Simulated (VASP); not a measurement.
# Sr2ZnSbN: accuracy against cost in the precision settings and PAW data sets, part 3 of 4

Aim: find what the precision settings and PAW data sets change for Sr2ZnSbN, and what they cost. The series runs use PBE, on a cell relaxed with PBE. The cell is invented: it takes the structure of a Materials Project entry for Sr2ZnSb2 (space group 187 there), with some of its atoms replaced by other elements, volume scaled by an estimate. It may not be a known or stable phase.

VASP 6.6.1, plane waves and PAW; the level of theory is named at each step.

Still holding for the runs below: Spin-orbit coupling is off here; with elements this heavy it splits and shifts levels by tenths of an eV or more.

So far. Step 7 (Precision settings: PREC = Single): Against the first of the series the energy moves by +0.40 meV an atom and the pressure by +0.02 GPa, after 15 cycles in 38 s. Step 8 (Precision settings: PREC = Accurate): Against the first of the series the energy moves by +0.73 meV an atom and the pressure by +0.01 GPa, after 15 cycles in 46 s. The relaxed cell has a = 4.228, c = 8.468 Å (conventional setting).

### Step 9. Precision settings: LREAL = Auto

Level of this step: PBE; plane waves and PAW (Sb, Sr_sv, Zn, N); invented cell (VASP).

The input, INCAR:

```
SYSTEM = Sr2ZnSbN
PREC = Accurate
ENCUT = 520
EDIFF = 1E-06
NELM = 100
ISMEAR = -1
SIGMA = 0.05
LREAL = Auto
ALGO = Normal
GGA = PE
LORBIT = 11
LWAVE = .FALSE.
LCHARG = .FALSE.
KPAR = 2
ISIF = 2
```

The input, POSCAR:

```
Sr2ZnSbN
1.0
    4.2277419471      0.0000000000      0.0000000000
   -2.1138709735      3.6613324356      0.0000000000
    0.0000000000      0.0000000000      8.4681219640
Sb Sr Zn N
1 2 1 1
Direct
    0.0000000000      0.0000000000      0.0000000000
    0.3333333300      0.6666666700      0.6746755888
    0.3333333300      0.6666666700      0.3253244112
    0.6666666700      0.3333333300      0.0000000000
    0.6666666700      0.3333333300      0.5000000000
```

The input, KPOINTS:

```
Automatic mesh
0
Gamma
5 5 3
0 0 0
```

PAW data sets: Sb, Sr_sv, Zn and N (PBE family, release 64).

Command:

```console
> mpirun -np 2 vasp_std
```

Log:

```text
[banner, memory and clock lines left out]
running    2 mpi-ranks, on    1 nodes
[...]
|                                                                             |
|               ----> ADVICE to this user running VASP <----                  |
|                                                                             |
|     You have a (more or less) 'small supercell' and for smaller cells       |
|     it is recommended to use the reciprocal-space projection scheme!        |
|     The real-space optimization is not efficient for small cells and it     |
|     is also less accurate ...                                               |
|     Therefore, set LREAL=.FALSE. in the INCAR file.                         |
|                                                                             |

 LDA part: xc-table for (Slater+PW92), standard interpolation
 POSCAR, INCAR and KPOINTS ok, starting setup
[...]
entering main loop
       N       E                     dE             d eps       ncg     rms          rms(c)
DAV:   1     0.327793991861E+03    0.32779E+03   -0.19381E+04   500   0.161E+03
DAV:   2     0.154805658571E+02   -0.31231E+03   -0.30751E+03   539   0.381E+02
DAV:   3    -0.217716297361E+02   -0.37252E+02   -0.36939E+02   738   0.117E+02
DAV:   4    -0.231971658182E+02   -0.14255E+01   -0.14230E+01   744   0.206E+01
[...]
DAV:  13    -0.183559831745E+02   -0.14794E-04   -0.13119E-04   624   0.722E-02    0.141E-02
DAV:  14    -0.183559858779E+02   -0.27034E-05   -0.26875E-05   615   0.192E-02    0.708E-03
DAV:  15    -0.183559867894E+02   -0.91150E-06   -0.66063E-06   527   0.111E-02
   1 F= -.18355987E+02 E0= -.18355931E+02  d E =-.110857E-03
```

Wall time 58 s (2 MPI ranks of AMD EPYC 7R43, shared host); peak memory 0.43 GiB; 87 s of CPU time.

Parts of OUTCAR (step 9):

```text
  Total        0.0268415      0.0268415     -0.0165446      0.0000000      0.0000000      0.0000000
  in kB        0.3280818      0.3280819     -0.2022235      0.0000000      0.0000000      0.0000000
  external PRESSURE =       0.1513134 kB  Pullay stress =       0.0000000 kB

 POSITION                                       TOTAL-FORCE (eV/Angst)
 -----------------------------------------------------------------------------------
      0.00000      0.00000      0.00000        -0.000000      0.000000      0.000000
     -0.00000      2.44089      5.71324        -0.000000      0.000000      0.005164
     -0.00000      2.44089      2.75489        -0.000000      0.000000     -0.005164
      2.11387      1.22044      0.00000         0.000000     -0.000000      0.000000
      2.11387      1.22044      4.23406         0.000000      0.000000      0.000000
 -----------------------------------------------------------------------------------
    total drift:                                0.000018     -0.000003      0.000000

  FREE ENERGIE OF THE ION-ELECTRON SYSTEM (eV)
  ---------------------------------------------------
  free  energy   TOTEN  =       -18.3559867894 eV

  energy  without entropy=      -18.3558759327  energy(sigma->0) =      -18.35593136

[... 2 parts as in an earlier step ...]

[... 1 further part left out ...]
[key lines of the parts left out:]
E-fermi :   3.4362
```

Against PREC = Accurate, on which this run builds, the energy moves by -0.22 meV an atom and the pressure by -0.01 GPa, after 15 cycles in 58 s.

### Step 10. Precision settings: ADDGRID on

INCAR: that of step 9 with these lines changed.

```diff
@@ -7,3 +7,3 @@
 SIGMA = 0.05
-LREAL = Auto
+LREAL = .FALSE.
 ALGO = Normal
@@ -15 +15,2 @@
 ISIF = 2
+ADDGRID = .TRUE.
```

POSCAR is that of step 9.

KPOINTS is that of step 9.

Command:

```console
> mpirun -np 2 vasp_std
```

Log:

```text
[... set-up lines as in an earlier step ...]
 entering main loop
       N       E                     dE             d eps       ncg     rms          rms(c)
DAV:   1     0.327794040524E+03    0.32779E+03   -0.19381E+04   500   0.161E+03
DAV:   2     0.154820902928E+02   -0.31231E+03   -0.30751E+03   539   0.381E+02
DAV:   3    -0.217704639166E+02   -0.37253E+02   -0.36939E+02   738   0.117E+02
DAV:   4    -0.231960316073E+02   -0.14256E+01   -0.14230E+01   744   0.206E+01
[...]
DAV:  13    -0.183548508847E+02   -0.14788E-04   -0.13126E-04   624   0.722E-02    0.141E-02
DAV:  14    -0.183548535892E+02   -0.27045E-05   -0.26898E-05   615   0.192E-02    0.708E-03
DAV:  15    -0.183548545002E+02   -0.91098E-06   -0.66052E-06   527   0.111E-02
   1 F= -.18354855E+02 E0= -.18354799E+02  d E =-.110843E-03
```

Run time: 81 s. Hardware: 2 MPI ranks; peak memory 0.68 GiB.

OUTCAR, selected parts (step 10):

```text
  Total        0.0391518      0.0391518     -0.0116060      0.0000000      0.0000000      0.0000000
  in kB        0.4785505      0.4785506     -0.1418598      0.0000000      0.0000000      0.0000000
  external PRESSURE =       0.2717471 kB  Pullay stress =       0.0000000 kB

 POSITION                                       TOTAL-FORCE (eV/Angst)
 -----------------------------------------------------------------------------------
      0.00000      0.00000      0.00000        -0.000000      0.000000      0.000000
     -0.00000      2.44089      5.71324        -0.000000     -0.000000      0.005116
     -0.00000      2.44089      2.75489        -0.000000     -0.000000     -0.005116
      2.11387      1.22044      0.00000        -0.000000     -0.000000      0.000000
      2.11387      1.22044      4.23406         0.000000     -0.000000      0.000000
 -----------------------------------------------------------------------------------
    total drift:                                0.000010      0.000002      0.000000

  FREE ENERGIE OF THE ION-ELECTRON SYSTEM (eV)
  ---------------------------------------------------
  free  energy   TOTEN  =       -18.3548545002 eV

  energy  without entropy=      -18.3547436570  energy(sigma->0) =      -18.35479908

[... 2 parts as in an earlier step ...]

[... 1 further part left out ...]
[key lines of the parts left out:]
E-fermi :   3.4362
```

Against PREC = Accurate, on which this run builds, the energy stays within 0.01 meV an atom and the pressure within 0.01 GPa, after 15 cycles in 81 s.

### Step 11. Precision settings: LASPH on

INCAR: that of step 10 with these lines changed.

```diff
@@ -15,2 +15,2 @@
 ISIF = 2
-ADDGRID = .TRUE.
+LASPH = .TRUE.
```

POSCAR is that of step 10.

KPOINTS is that of step 10.

Command:

```console
> mpirun -np 2 vasp_std
```

Log:

```text
[... set-up lines as in an earlier step ...]
 entering main loop
       N       E                     dE             d eps       ncg     rms          rms(c)
[... 1 cycle as in an earlier step ...]
DAV:   2     0.154820803479E+02   -0.31231E+03   -0.30751E+03   539   0.381E+02
DAV:   3    -0.217704705359E+02   -0.37253E+02   -0.36939E+02   738   0.117E+02
DAV:   4    -0.231960380858E+02   -0.14256E+01   -0.14230E+01   744   0.206E+01
DAV:   5    -0.232408873707E+02   -0.44849E-01   -0.44833E-01   792   0.318E+00    0.189E+01
[...]
DAV:  13    -0.183579230160E+02   -0.14662E-04   -0.13099E-04   616   0.721E-02    0.141E-02
DAV:  14    -0.183579256725E+02   -0.26565E-05   -0.27598E-05   599   0.196E-02    0.711E-03
DAV:  15    -0.183579265266E+02   -0.85413E-06   -0.69121E-06   519   0.112E-02
   1 F= -.18357927E+02 E0= -.18357873E+02  d E =-.107698E-03
```

The job ended after 47 s (2 MPI ranks; peak memory 0.45 GiB; 72 s of CPU time).

Parts of OUTCAR (step 11):

```text
  Total        0.0263582      0.0263582     -0.0072007      0.0000000     -0.0000000      0.0000000
  in kB        0.3221752      0.3221753     -0.0880134      0.0000000     -0.0000000      0.0000000
  external PRESSURE =       0.1854457 kB  Pullay stress =       0.0000000 kB

 POSITION                                       TOTAL-FORCE (eV/Angst)
 -----------------------------------------------------------------------------------
      0.00000      0.00000      0.00000         0.000000      0.000000      0.000000
     -0.00000      2.44089      5.71324        -0.000000     -0.000000      0.004991
     -0.00000      2.44089      2.75489        -0.000000      0.000000     -0.004991
      2.11387      1.22044      0.00000         0.000000      0.000000      0.000000
      2.11387      1.22044      4.23406         0.000000     -0.000000      0.000000
 -----------------------------------------------------------------------------------
    total drift:                                0.000018     -0.000003      0.000000

  FREE ENERGIE OF THE ION-ELECTRON SYSTEM (eV)
  ---------------------------------------------------
  free  energy   TOTEN  =       -18.3579265266 eV

  energy  without entropy=      -18.3578188283  energy(sigma->0) =      -18.35787268

[... 2 parts as in an earlier step ...]

[... 1 further part left out ...]
[key lines of the parts left out:]
E-fermi :   3.4363
```

Against PREC = Accurate, on which this run builds, the energy moves by -0.61 meV an atom and the pressure by -0.01 GPa, after 15 cycles in 47 s.

### Step 12. The precision settings series as a table

This step: convergence of PBE results with the precision; plane waves and PAW; invented cell (VASP 6.6.1).

Derived from the runs above.

Differences are taken from the run with PREC = Normal. Results of the series, by row:

```tsv
setting	status	energy less the reference (meV/atom)	pressure (GPa)	largest force difference (meV/Å)	gap (eV)	SCF cycles	wall time (s)
PREC = Low	converged	-0.731	0.01638	1.101	0.7215	15	26
PREC = Medium	converged	-0.188	0.02719	0.094	0.721	15	30
PREC = Normal	converged	0	0.03237	0	0.7209	15	30.1
PREC = Single	converged	-0.3331	0.03554	0.549	0.7211	15	38
PREC = Accurate	converged	-0.003136	0.02747	0.058	0.7209	15	46
LREAL = Auto	converged	-0.2248	0.01513	0.108	0.7209	15	58
ADDGRID = .TRUE.	converged	0.00165	0.02717	0.06	0.7209	15	81.1
LASPH = .TRUE.	converged	-0.6131	0.01854	0.065	0.7245	15	47
```

### Step 13. PAW data sets: minimal 64: Sb Sr sv Zn N, PAW release PBE 64

This step: PBE; plane waves and PAW (Sb, Sr_sv, Zn, N); invented cell (VASP 6.6.1).

Data sets differ in which electrons are valence and how hard the partial waves are.

INCAR: that of step 11 with these lines changed.

```diff
@@ -15,2 +15 @@
 ISIF = 2
-LASPH = .TRUE.
```

POSCAR is that of step 11.

KPOINTS is that of step 11.

Command:

```console
> mpirun -np 2 vasp_std
```

Log:

```text
[... set-up lines as in an earlier step ...]
 entering main loop
       N       E                     dE             d eps       ncg     rms          rms(c)
[... 15 cycles as in an earlier step ...]
   1 F= -.18354878E+02 E0= -.18354823E+02  d E =-.110838E-03
```

Wall time 38 s (2 MPI ranks); peak memory 0.47 GiB; 62 s of CPU time.

OUTCAR, selected parts (step 13):

```text
   NELECT =      42.0000    total number of electrons

 E-fermi :   3.4362

[... 20 parts as in an earlier step ...]

[... 2 further parts left out ...]
```

This step gave:

| Item | Value |
| --- | --- |
| free energy (TOTEN) | -18.35 eV |
| energy at zero smearing | -18.35 eV |
| pressure | 0.02747 GPa |
| gap on the k-mesh | 0.7209 eV |
| least direct gap on the k-mesh | 1.006 eV |

The series starts at -3.6710 eV an atom and 0.03 GPa, after 15 cycles in 38 s.

### Step 14. PAW data sets: recommended 54: Sb Sr sv Zn N, PAW release PBE 54

INCAR is that of step 13.

POSCAR is that of step 13.

KPOINTS is that of step 13.

The projector-augmented-wave data sets are Sb, Sr_sv, Zn and N (PBE family, release 54).

Command:

```console
> mpirun -np 2 vasp_std
```

Log:

```text
[... set-up lines as in an earlier step ...]
 entering main loop
       N       E                     dE             d eps       ncg     rms          rms(c)
[... 15 cycles as in an earlier step ...]
   1 F= -.18354878E+02 E0= -.18354823E+02  d E =-.110838E-03
```

It took 44 s on 2 MPI ranks; peak memory 0.46 GiB.

From OUTCAR (step 14):

```text
[... 6 parts as in an earlier step ...]

[... 1 further part left out ...]
[key lines of the parts left out:]
E-fermi :   3.4362
```

With 42 valence electrons the pressure is 0.03 GPa, +0.00 GPa from the first of the series, after 15 cycles in 44 s.

### Step 15. PAW data sets: GW 64: Sb d GW Sr sv GW Zn sv GW N GW, PAW release PBE 64

This step: PBE; plane waves and PAW (Sb_d_GW, Sr_sv_GW, Zn_sv_GW, N_GW); invented cell (VASP 6.6.1).

INCAR: that of step 14 with these lines changed.

```diff
@@ -2,3 +2,3 @@
 PREC = Accurate
-ENCUT = 520
+ENCUT = 550
 EDIFF = 1E-06
```

POSCAR is that of step 14.

KPOINTS is that of step 14.

PAW data sets: Sb_d_GW, Sr_sv_GW, Zn_sv_GW and N_GW (PBE family, release 64).

Command:

```console
> mpirun -np 2 vasp_std
```

Log:

```text
[... set-up lines as in an earlier step ...]
 entering main loop
       N       E                     dE             d eps       ncg     rms          rms(c)
DAV:   1     0.817785098053E+03    0.81779E+03   -0.30709E+04  1212   0.122E+04
DAV:   2     0.974822646565E+02   -0.72030E+03   -0.70182E+03  1392   0.213E+03
DAV:   3    -0.232945584809E+02   -0.12078E+03   -0.11821E+03  1440   0.496E+02
DAV:   4    -0.344986299789E+02   -0.11204E+02   -0.11119E+02  1424   0.984E+01
[...]
DAV:  15    -0.278751607212E+02    0.15696E-05   -0.91849E-05  1184   0.148E-01    0.243E-01
DAV:  16    -0.278751572622E+02    0.34589E-05   -0.57619E-05   920   0.586E-02    0.716E-03
DAV:  17    -0.278751574871E+02   -0.22487E-06   -0.48657E-06   840   0.365E-02
   1 F= -.27875157E+02 E0= -.27875105E+02  d E =-.104592E-03
```

Elapsed: 95 s, on 2 MPI ranks; peak memory 0.52 GiB.

Parts of OUTCAR (step 15):

```text
  Total       -0.3776787     -0.3776788     -0.4493379     -0.0000000      0.0000000      0.0000000
  in kB       -4.6163459     -4.6163472     -5.4922320     -0.0000000      0.0000000      0.0000000
  external PRESSURE =      -4.9083084 kB  Pullay stress =       0.0000000 kB

 POSITION                                       TOTAL-FORCE (eV/Angst)
 -----------------------------------------------------------------------------------
      0.00000      0.00000      0.00000         0.000000     -0.000000      0.000000
     -0.00000      2.44089      5.71324         0.000000      0.000000     -0.020613
     -0.00000      2.44089      2.75489         0.000000      0.000000      0.020613
      2.11387      1.22044      0.00000        -0.000000     -0.000000      0.000000
      2.11387      1.22044      4.23406         0.000000     -0.000000      0.000000
 -----------------------------------------------------------------------------------
    total drift:                               -0.000036      0.000036      0.000000

  FREE ENERGIE OF THE ION-ELECTRON SYSTEM (eV)
  ---------------------------------------------------
  free  energy   TOTEN  =       -27.8751574871 eV

  energy  without entropy=      -27.8750528954  energy(sigma->0) =      -27.87510519

[... 3 further parts left out ...]
[key lines of the parts left out:]
E-fermi :   4.1239
```

With 60 valence electrons the pressure is -0.49 GPa, -0.52 GPa from the first of the series, after 17 cycles in 95 s.

### Step 16. PAW data sets: hard 64: Sb Sr sv Zn N h, PAW release PBE 64

This step: PBE; plane waves and PAW (Sb, Sr_sv, Zn, N_h); invented cell (VASP 6.6.1).

INCAR: that of step 15 with these lines changed.

```diff
@@ -2,3 +2,3 @@
 PREC = Accurate
-ENCUT = 550
+ENCUT = 990
 EDIFF = 1E-06
```

POSCAR is that of step 15.

KPOINTS is that of step 15.

Potentials, in the order of the species: Sb, Sr_sv, Zn and N_h (PBE family, release 64).

Command:

```console
> mpirun -np 2 vasp_std
```

Log:

```text
[... set-up lines as in an earlier step ...]
 entering main loop
       N       E                     dE             d eps       ncg     rms          rms(c)
DAV:   1     0.450208027247E+03    0.45021E+03   -0.27112E+04   500   0.264E+03
DAV:   2     0.376453459430E+02   -0.41256E+03   -0.40516E+03   572   0.514E+02
DAV:   3    -0.178077939621E+02   -0.55453E+02   -0.54642E+02   644   0.155E+02
DAV:   4    -0.230719614282E+02   -0.52642E+01   -0.52553E+01   720   0.325E+01
[...]
DAV:  13    -0.183633424872E+02   -0.20339E-04   -0.38219E-05   631   0.461E-02    0.106E-02
DAV:  14    -0.183633452844E+02   -0.27972E-05   -0.35737E-06   544   0.137E-02    0.499E-03
DAV:  15    -0.183633459170E+02   -0.63257E-06   -0.18830E-06   470   0.118E-02
   1 F= -.18363346E+02 E0= -.18363291E+02  d E =-.109624E-03
```

Run time: 2.4 min. Hardware: 2 MPI ranks; peak memory 0.94 GiB.

(Part 3 of 4 ends here.)

[Lines on the potential files, build, host, timing and source positions are cut from VASP's logs without a mark.]

[Logs are printed without paths, hosts, clocks, repeated set-up lines and the standing remarks that a program may print on its own settings, such as how far it seeks lower states.]

[Hosts, paths, dates, database ids (printed as entryN), source tags and the programs' standing remarks are cut or masked in the printed files.]

[A measured line is paired with the nearest computed mode of its activity, which favours agreement.]

[In band tables of VASP the shares of atoms and orbitals are scaled to a sum of 1 inside the atoms' spheres.]
